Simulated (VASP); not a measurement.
A run of VASP 6.6.1:

File INCAR:

```
SYSTEM = DyC2
PREC = Accurate
ENCUT = 520
EDIFF = 1E-7
ISMEAR = -1
SIGMA = 0.05
LREAL = .FALSE.
LASPH = .TRUE.
NELM = 150
ALGO = Normal
ISIF = 2
LWAVE = .FALSE.
LCHARG = .FALSE.
ISPIN = 2
MAGMOM = 5 0 0
LORBIT = 11
LMAXMIX = 6
GGA = PE
NBANDS = 25
```

KPOINTS

```
Automatic mesh
0
G
  10 10 10
  0 0 0
```

File POSCAR:

```
DyC2
1.0
   -1.8293960405      1.8293960405      3.0924115809
    1.8293960405     -1.8293960405      3.0924115809
    1.8293960405      1.8293960405     -3.0924115809
Dy C
1 2
Direct
    0.0000000000      0.0000000000      0.0000000000
    0.6047418500      0.6047418500      0.0000000000
    0.3952581500      0.3952581500      0.0000000000
```

Potentials or basis: VASP PAW PBE potentials, release 64 (Dy, C).

Launch:

```bash
$ cat potpaw_PBE.64/Dy/POTCAR potpaw_PBE.64/C/POTCAR > POTCAR
$ mpirun -np 1 vasp_std > vasp.out
```

Hardware: 1 thread of Intel(R) Xeon(R) Platinum 8259CL CPU @ 2.50GHz (Skylake/Cascade Lake), on a shared host.

Q: How long does it take, and how much memory?

A: It took 15 min on 1 thread of Intel(R) Xeon(R) Platinum 8259CL CPU @ 2.50GHz (Skylake/Cascade Lake), on a shared host, peak memory 0.33 GiB. Counts: scf iterations 41, k points 102.
